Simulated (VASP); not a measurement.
## From an unnamed-code input to VASP: KNaCl$_{2}$ (strained database structure)

Unnamed-code input

```yaml
crystal:
  lattice:
    - [2.1470825737, 1.2396187019, 6.9443786827]
    - [-2.1470825737, 1.2396187019, 6.9443786827]
    - [0.0, -2.4792374038, 6.9443786827]
  atoms:
    - { symbol: K, position: [0.5, 0.5, 0.5] }
    - { symbol: Na, position: [0.0, 0.0, 0.0] }
    - { symbol: Cl, position: [0.7410179552, 0.7410179552, 0.7410179552] }
    - { symbol: Cl, position: [0.2589820448, 0.2589820448, 0.2589820448] }
kpoints:
  mp_grid: { grid: [8, 8, 8] }
  band_path:
    path:
      - [0.0, 0.0, 0.0]
      - [0.5, 0.5, 0.5]
      - [0.8131414198, 0.1868585802, 0.5]
      - [0.5, -0.1868585802, 0.1868585802]
      - [0.5, 0.0, 0.0]
      - [0.3434292901, -0.3434292901, 0.0]
      - [0.6565707099, 0.0, 0.3434292901]
      - [0.5, 0.0, 0.5]
    npoints: 1
hamiltonian:
  xc: pbe
scf:
  occupations: { method: fermi_dirac, width: 0.02 }
  n_extra_bands: 5
output:
  forces: true
  stress: true
  eigenvalues: true
  write_density: true
  write_potential: true
  elf: true
  volumetric_format: npy
```

Problem. Write VASP inputs for this cell and level of theory.

Solution. 

INCAR

```
GGA = PE
NELM = 120
LASPH = .TRUE.
NSW = 0
ENCUT = 520
LCHARG = .TRUE.
EDIFF = 1E-7
IBRION = -1
NBANDS = 23
LWAVE = .FALSE.
LELF = .TRUE.
ISIF = 2
SIGMA = 0.02
LREAL = .FALSE.
PREC = Accurate
ISMEAR = -1
```

KPOINTS

```
KPOINTS created by Atomic Simulation Environment
0
Gamma
8 8 8
0 0 0
```

KPOINTS_OPT

```
special points
8
Reciprocal
0.0000000000 0.0000000000 0.0000000000 1
0.5000000000 0.5000000000 0.5000000000 1
0.8131414198 0.1868585802 0.5000000000 1
0.5000000000 -0.1868585802 0.1868585802 1
0.5000000000 0.0000000000 0.0000000000 1
0.3434292901 -0.3434292901 0.0000000000 1
0.6565707099 0.0000000000 0.3434292901 1
0.5000000000 0.0000000000 0.5000000000 1
```

POSCAR

```
K  Na Cl
 1.0000000000000000
     2.1470825737016890    1.2396187018990252    6.9443786827000000
    -2.1470825737016890    1.2396187018990252    6.9443786827000000
     0.0000000000000000   -2.4792374037980496    6.9443786827000000
 K   Na  Cl
   1   1   2
Cartesian
 -0.0000000000000000  0.0000000000000004 10.4165680240500027
  0.0000000000000000  0.0000000000000000  0.0000000000000000
  0.0000000000000001  0.0000000000000010 15.4377278742613679
  0.0000000000000000  0.0000000000000004  5.3954081738386321
```

VASP ran with the recommended PBE PAW datasets (30 valence electrons in the cell). Other inputs would serve too.

```tsv
	unnamed code	VASP
gap between bands v and c	4.89 eV	4.89 eV
least direct gap	4.89 eV	4.89 eV
pressure	-0.1 GPa	-0.1 GPa
```

Each program uses its own PAW datasets. VASP's cell holds 30 valence electrons and the unnamed code's 32. The unnamed code's stress includes a Pulay correction; VASP's doesn't.

The PBE single point behind this (4 atoms in its input) took 7.7 min on one MPI rank of Intel Xeon Platinum 8488C. The command was `mpirun -np 1 vasp_std`. The host was shared with other jobs, which can slow a run.
